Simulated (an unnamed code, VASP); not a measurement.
# Cross-check of GaSb between VASP and the unnamed code, part 2 of 2

Wanted: the spread between two codes on one cell, functional and k mesh. The cell is taken from a series of runs on this material, whose earlier steps may have relaxed, scaled, displaced or heated it; both programs get it as it stands.

VASP 6.6.1 and the unnamed code.

So far: The starting structure; VASP: zone-centre phonons, LDA.

## (2) VASP: zone-centre phonons, LDA (continued)

Level of this step: LDA; plane waves and PAW (Ga_d, Sb) (VASP).

Numbers of over 12 decimals in the logs are rounded to 6 here.

From OUTCAR (step 2):

```text
ion  position               nearest neighbor table
   1  0.000  0.000  0.000-   2 2.65   2 2.65   2 2.65   2 2.65
   2  0.750  0.750  0.750-   1 2.65   1 2.65   1 2.65   1 2.65

  LATTYP: Found a trigonal (rhomboedric) cell.
 ALAT       =     4.3332759806
 COS(alpha) =     0.4998220056

 Subroutine GETGRP returns: Found  6 space group operations
 (whereof  6 operations were pure point group operations)

The static configuration has the point symmetry C_3v.

   k-points           NKPTS =   1728   k-points in BZ     NKDIM =   1728   number of bands    NBANDS=     15

   dimension x,y,z NGX =    32 NGY =   32 NGZ =   32
   dimension x,y,z NGXF=    64 NGYF=   64 NGZF=   64

   ENCUT  =  500.0 eV  36.75 Ry    6.06 a.u.   7.90  7.90  7.90*2*pi/ulx,y,z

   NELECT =      18.0000    total number of electrons

 k-points in reciprocal lattice and weights: Points of the shifted mesh
   0.04166667  0.04166667  0.04166667       0.001
   0.04166667  0.04166667  0.12500000       0.001
   0.04166667  0.04166667  0.20833333       0.001
   0.04166667  0.04166667  0.29166667       0.001
   0.04166667  0.04166667  0.37500000       0.001
   0.04166667  0.04166667  0.45833333       0.001
   0.04166667  0.04166667  0.54166667       0.001
   0.04166667  0.04166667  0.62500000       0.001
   0.04166667  0.04166667  0.70833333       0.001
[...]
0.95833333  0.95833333  0.87500000       0.001
   0.95833333  0.95833333  0.95833333       0.001

 average (electrostatic) potential at core
       1 -66.9349       2 -88.7251

  Total       -0.6612821     -0.6612821     -0.6612821      0.0004162      0.0004162      0.0004162
  in kB      -18.4097285    -18.4097285    -18.4097285      0.0115860      0.0115860      0.0115860
  external PRESSURE =     -18.4097285 kB  Pullay stress =       0.0000000 kB

  energy-cutoff  :      500.00
  volume of cell :       57.55
      direct lattice vectors                 reciprocal lattice vectors
    -0.000545366  3.064088806  3.064088806    -0.163137090  0.163166131  0.163166131
     3.064088806 -0.000545366  3.064088806     0.163166131 -0.163137090  0.163166131
     3.064088806  3.064088806 -0.000545366     0.163166131  0.163166131 -0.163137090

 POSITION                                       TOTAL-FORCE (eV/Angst)
 -----------------------------------------------------------------------------------
      0.00019      0.00019      0.00019         0.000071      0.000071      0.000071
      4.59553      4.59553      4.59553        -0.000071     -0.000071     -0.000071
 -----------------------------------------------------------------------------------
    total drift:                               -0.000009     -0.000009     -0.000009

 Eigenvectors and eigenvalues of the dynamical matrix
 ----------------------------------------------------

   1 f  =    6.488487 THz    40.768364 2PiTHz  216.432615 cm-1    26.834212 meV
             X         Y         Z           dx          dy          dz
      0.000193  0.000193  0.000193    -0.459940   -0.459940   -0.459940
      4.595531  4.595531  4.595531     0.348982    0.348982    0.348982

   2 f  =    6.483534 THz    40.737246 2PiTHz  216.267417 cm-1    26.813730 meV
             X         Y         Z           dx          dy          dz
      0.000193  0.000193  0.000193    -0.614553    0.491826    0.122727
      4.595531  4.595531  4.595531     0.466299   -0.373179   -0.093120

   3 f  =    6.483534 THz    40.737246 2PiTHz  216.267417 cm-1    26.813730 meV
             X         Y         Z           dx          dy          dz
      0.000193  0.000193  0.000193    -0.213100   -0.425669    0.638769
      4.595531  4.595531  4.595531     0.161692    0.322981   -0.484673

   4 f/i=    0.008255 THz     0.051865 2PiTHz    0.275344 cm-1     0.034138 meV
             X         Y         Z           dx          dy          dz
      0.000193  0.000193  0.000193     0.348982    0.348982    0.348982
      4.595531  4.595531  4.595531     0.459940    0.459940    0.459940

   5 f/i=    0.008277 THz     0.052008 2PiTHz    0.276100 cm-1     0.034232 meV
             X         Y         Z           dx          dy          dz
      0.000193  0.000193  0.000193    -0.447236    0.404365    0.042871
      4.595531  4.595531  4.595531    -0.589429    0.532928    0.056501

   6 f/i=    0.008277 THz     0.052008 2PiTHz    0.276100 cm-1     0.034232 meV
             X         Y         Z           dx          dy          dz
      0.000193  0.000193  0.000193    -0.208709   -0.282963    0.491672
      4.595531  4.595531  4.595531    -0.275065   -0.372928    0.647993

 ELASTIC MODULI CONTR FROM IONIC RELAXATION (kBar)
 Direction    XX          YY          ZZ          XY          YZ          ZX
 --------------------------------------------------------------------------------
 XX          -0.0039     -0.0012     -0.0012      0.1876      0.7478      0.0430
 YY          -0.0012     -0.0039     -0.0012      0.0430      0.1876      0.7478
 ZZ          -0.0012     -0.0012     -0.0039      0.7478      0.0430      0.1876
 XY           0.1876      0.0430      0.7478   -154.5691      1.6981      1.6981
 YZ           0.7478      0.1876      0.0430      1.6981   -154.5691      1.6981
 ZX           0.0430      0.7478      0.1876      1.6981      1.6981   -154.5691
 --------------------------------------------------------------------------------
```

## (3) the unnamed code: zone-centre phonons, LDA

The unnamed code runs on its PAW soft_1 files.

The same cell, functional (in two slightly different forms), mesh and smearing now go to the unnamed code, which takes its cutoff from its data sets.

Contents of input.yaml:

```yaml
crystal:
  lattice:
    - [-0.0005453665, 3.0640888064, 3.0640888064]
    - [3.0640888064, -0.0005453665, 3.0640888064]
    - [3.0640888064, 3.0640888064, -0.0005453665]
  atoms:
    - { symbol: Ga, position: [3.15759e-05, 3.15759e-05, 3.15759e-05] }
    - { symbol: Sb, position: [0.7499684241, 0.7499684241, 0.7499684241] }
kpoints:
  mp_grid: { grid: [12, 12, 12], shift: [0.5, 0.5, 0.5] }
hamiltonian:
  xc: lda
  pseudopotentials: { kind: paw, paw: { folder: soft_1 }, xc_functional: pbe }
scf:
  occupations: { method: gaussian, width: 0.015 }
output:
  eigenvalues: true
phonons:
  method: dfpt
```

Launch:

```console
$ dft run input.yaml --threads 4 --pin off --max-ram 10240MiB --backend cpu --events-out ev --progress --plain --runs-dir out
```

The log of the run:

```text
Engine: dft, aarch64-unknown-linux-gnu
Pseudopotentials: kind: paw
Pseudopotential: Ga, paw, valence charge 13, recommended cutoff 420 eV (normal), soft_1/Ga.paw
Pseudopotential: Sb, paw, valence charge 15, recommended cutoff 420 eV (normal), soft_1/Sb.paw
Functional definition: SPW92
  exchange = slater_x
  correlation = pw_c
Crystal: 2 atoms, lattice volume = 57.551 Å³
Basis set: ecut = 420 eV, 1139 PW (Γ), exchange–correlation on 60×60×60 points (8 copies of the dense FFT grid, shifted against one another)
Bands: 18, of which v1, the nominal top of the filled ones, is band 14 counted from 1 (13 counted from 0)
Symmetry: 6 space group operations
k-points: 468 of 1728 (irreducible under 2 space group operations, time reversal used)
Non-local potential: Ga, projectors of the file, l = 0: 2, l = 1: 2, l = 2: 3, l = 3: 1
Non-local potential: Sb, projectors of the file, l = 0: 2, l = 1: 2, l = 2: 2, l = 3: 1
PAW form: soft (Blöchl's): semilocal exchange-correlation on the pseudo side does not see the compensation charge
PAW frozen core: Ga, regenerated for the run's functional, and the local potential with it (the file was generated under x = pbe(κ = 0.804, μ = 0.219515), c = pbe(β = 0.066725))
PAW frozen core: Sb, regenerated for the run's functional, and the local potential with it (the file was generated under x = pbe(κ = 0.804, μ = 0.219515), c = pbe(β = 0.066725))
PAW one-centre angular grid: Ga, 590 points (default); XC on 64 Gauss nodes
PAW one-centre angular grid: Sb, 590 points (default); XC on 64 Gauss nodes
Initial density: superposition of atomic densities (chi_scale 0.1, normalization cell, long waves kept (reshape's long-wave potential 0.00 eV rms))
Initial wavefunctions: pseudopotential atomic-orbital guess
Functional: x = slater, c = lda
SCF iter   1: F=—  HF=-10043.234207 eV  |F-HF|=—  |Δ(HF+E_count)|=         —  Δρ=3.03e-2  dr2=4.35e-1  ethr=3.10e-3  ⟨swp⟩=5.7  Hψ=45436  notcnv=0
preconditioner: auto → none  [insulator: Δε(μ)=0.358 eV  Ē_g=14.792 eV  σ=0.015 eV  W_gap=1.00  n_scr=14 (ndim 8)  ℏωp=20.8 eV  f_vac=0.007  D(μ)=0.00/eV (n_scr^D=0)  ε∞_Penn≈3.0]
SCF iter   2: F=—  HF=-10043.122474 eV  |F-HF|=—  |Δ(HF+E_count)|=   1.12e-1  Δρ=1.35e-2  dr2=6.67e-2  ethr=1.56e-3  ⟨swp⟩=2.1  Hψ=14225  notcnv=0
SCF iter   3: F=—  HF=-10043.114279 eV  |F-HF|=—  |Δ(HF+E_count)|=   8.19e-3  Δρ=4.92e-3  dr2=1.34e-2  ethr=2.38e-4  ⟨swp⟩=3.0  Hψ=15700  notcnv=0
SCF iter   4: F=—  HF=-10043.108652 eV  |F-HF|=—  |Δ(HF+E_count)|=   5.63e-3  Δρ=8.66e-4  dr2=2.46e-4  ethr=4.78e-5  ⟨swp⟩=3.0  Hψ=16334  notcnv=0
SCF iter   5: F=—  HF=-10043.108588 eV  |F-HF|=—  |Δ(HF+E_count)|=   6.48e-5  Δρ=4.26e-4  dr2=3.38e-5  ethr=8.79e-7  ⟨swp⟩=2.0  Hψ=14389  notcnv=0
SCF iter   6: F=—  HF=-10043.108585 eV  |F-HF|=—  |Δ(HF+E_count)|=   2.87e-6  Δρ=2.12e-5  dr2=1.74e-7  ethr=1.21e-7  ⟨swp⟩=2.0  Hψ=13139  notcnv=0
SCF iter   7: F=—  HF=-10043.108584 eV  |F-HF|=—  |Δ(HF+E_count)|=   4.46e-7  Δρ=4.12e-6  dr2=5.42e-9  ethr=6.21e-10  ⟨swp⟩=2.7  Hψ=16703  notcnv=0
SCF iter   8: F=—  HF=-10043.108584 eV  |F-HF|=—  |Δ(HF+E_count)|=  4.55e-10  Δρ=7.23e-7  dr2=2.27e-10  ethr=1.93e-11  ⟨swp⟩=2.7  Hψ=14274  notcnv=0
SCF iter   9: F=-10043.108584 eV  HF=-10043.108584 eV  |F-HF|=0.00e0  |Δ(HF+E_count)|=  9.46e-11  Δρ=7.91e-8  dr2=1.55e-12  ethr=1.00e-12  ⟨swp⟩=5.0  Hψ=44433  notcnv=0
SCF 1 converged in 9 iterations: F = -10043.108584 eV  dr2 = 1.55e-12
  greatest PAW one-centre occupation: 0.996 electrons in one spin orbital (limit 2), on the Sb atom at site 1 (counted from 0), in its partial waves of l = 2
DFPT response loops at Γ: preconditioner auto → none (the input reference at scf.mixing.eps_inf says where Resta's filter doesn't serve); β = 0.50; Broyden in place of MSR1
SCF converged after 9 iterations
Free energy (F): -10043.108584 eV
Harris-Foulkes:  -10043.108584 eV  (|F-HF|=0.00e0)
Internal energy: -10043.108584 eV  (E = F + TS)
E sigma→0 (E₀):  -10043.108584 eV
Fermi energy:    7.553469 eV
--- Per-component energies (eV) ---
  E_band       = -268.918640
  E_kinetic    = 276.708430
  E_local      = -3394.983448  (includes V_loc(G=0)·N_el)
  E_nonlocal   = 302.560525
  E_hartree    = 1732.026462
  E_xc         = -161.087021
  E_vxc        = -147.043077  (∫ρ·V_xc dr)
  E_paw        = -6311.064977  (= ΣΔE_a)
  E_vpaw       = -770.213919  (= ΣTr[D̂ρ^β])
  E_aug_tail   = -0.000054  (compensation charges beyond the density's cutoff)
  E_ewald      = -2489.555795
  E_core_change = 2.287292  (= ΣΔE_core)
  E_smearing   = -0.000000  (= −TS)
  E_closure    = 0.000000  (closes the sum)
  Σ components = -10043.108584   (vs F -10043.108584, Δ=0.00e0)
--- Band table (eV; the first three rows and the last of 468) ---
  k-point 0: bands = [... 10 lower, -4.0534, 6.6939, 7.3952, 7.3952, 7.8519, 10.2498, 10.2498, 10.2533]
  k-point 1: bands = [... 10 lower, -3.9594, 5.7084, 7.0434, 7.3376, 8.3943, 10.3418, 10.3594, 10.7788]
  k-point 2: bands = [... 10 lower, -3.7299, 4.4021, 6.6855, 7.0902, 8.4556, 10.6701, 10.8392, 11.6026]
  k-point 467: bands = [... 10 lower, -2.4652, 1.0687, 6.0869, 6.2513, 7.9184, 11.1193, 11.2511, 13.8690]
--- Phonons (Γ-DFPT): 2 representative perturbations + reference, on 468 of 1728 k-points (Σ response iterations 6) ---
  k mesh reduced under 2 symmetry operations, with k and −k counted as one. Each operation leaves every solved perturbation unchanged. A smaller set is not used because it would not reduce the number of displacements times k-points to solve
  ASR residual: 1.470e-4 → 0.000e0 eV/Å²; symmetrization residual: 5.142e-6 eV/Å²
  ASR residual per site (eV/Å²): 1.47e-4 2.15e-5
  Γ frequencies (cm⁻¹): 0.00 0.00 0.00 214.82 214.82 215.02
  non-analytic LO–TO correction: not included (Born effective charges unavailable; polar crystals: no LO–TO splitting at Γ)
```

Run time: 30 s. Hardware: 4 threads of Arm Neoverse V2, shared host; peak memory 1.5 GiB.

In the SCF lines HF is the Harris–Foulkes energy and dr2 the Hartree energy of the density residual, in eV; the loop may stop once dr2 is under the threshold and the program's other checks hold. Hψ counts applications of the Hamiltonian.

## (4) Side by side

Known differences besides the potentials themselves: the data sets hold 28 valence electrons in the unnamed code (on its PAW soft_1 files) and 18 in VASP; the cutoff is 420 eV in the unnamed code and 500 eV in VASP; VASP's log shows a relativistic correction to its local exchange, the unnamed code's none. Total energies have different zeros and are not compared.

Both answers:

```tsv
quantity	unnamed code	VASP	difference
optical mode 1 to 2 (cm⁻¹)	214.8	216.3	-0.67 %
optical mode 3 (cm⁻¹)	215.0	216.4	-0.65 %
```

Modes are paired by rising frequency, not by their patterns, so a pair may set unlike modes beside each other; they are those without the splitting of longitudinal modes.

## (5) What came out

```
r.m.s. difference of the optical zone-centre modes, each program's sorted by frequency (zone-centre phonons, LDA) : 1.4 cm⁻¹
difference in optical mode 1 to 2 (zone-centre phonons, LDA)                                                      : -0.7 %
```

The r.m.s. difference of the optical zone-centre modes, each program's sorted by frequency is 1.4 cm⁻¹ (zone-centre phonons, LDA). The data sets hold unlike numbers of valence electrons (28 in the unnamed code and 18 in VASP), so part of the differences may come from the potentials. Among the rows given in per cent, the largest difference of the zone-centre phonons, LDA pair is in optical mode 1 to 2, -0.7 %. How closely two codes agree says nothing of how well the functional describes the real material.

[Lines on the potential files, build, host, timing and source positions are cut from VASP's logs without a mark.]

[Logs are printed without paths, hosts, clocks, repeated set-up lines and the standing remarks that a program may print on its own settings, such as how far it seeks lower states.]

[Hosts, paths, dates, database ids (printed as entryN), source tags and the programs' standing remarks are cut or masked in the printed files.]

[VASP runs that did not converge can be left out without a line of their own.]
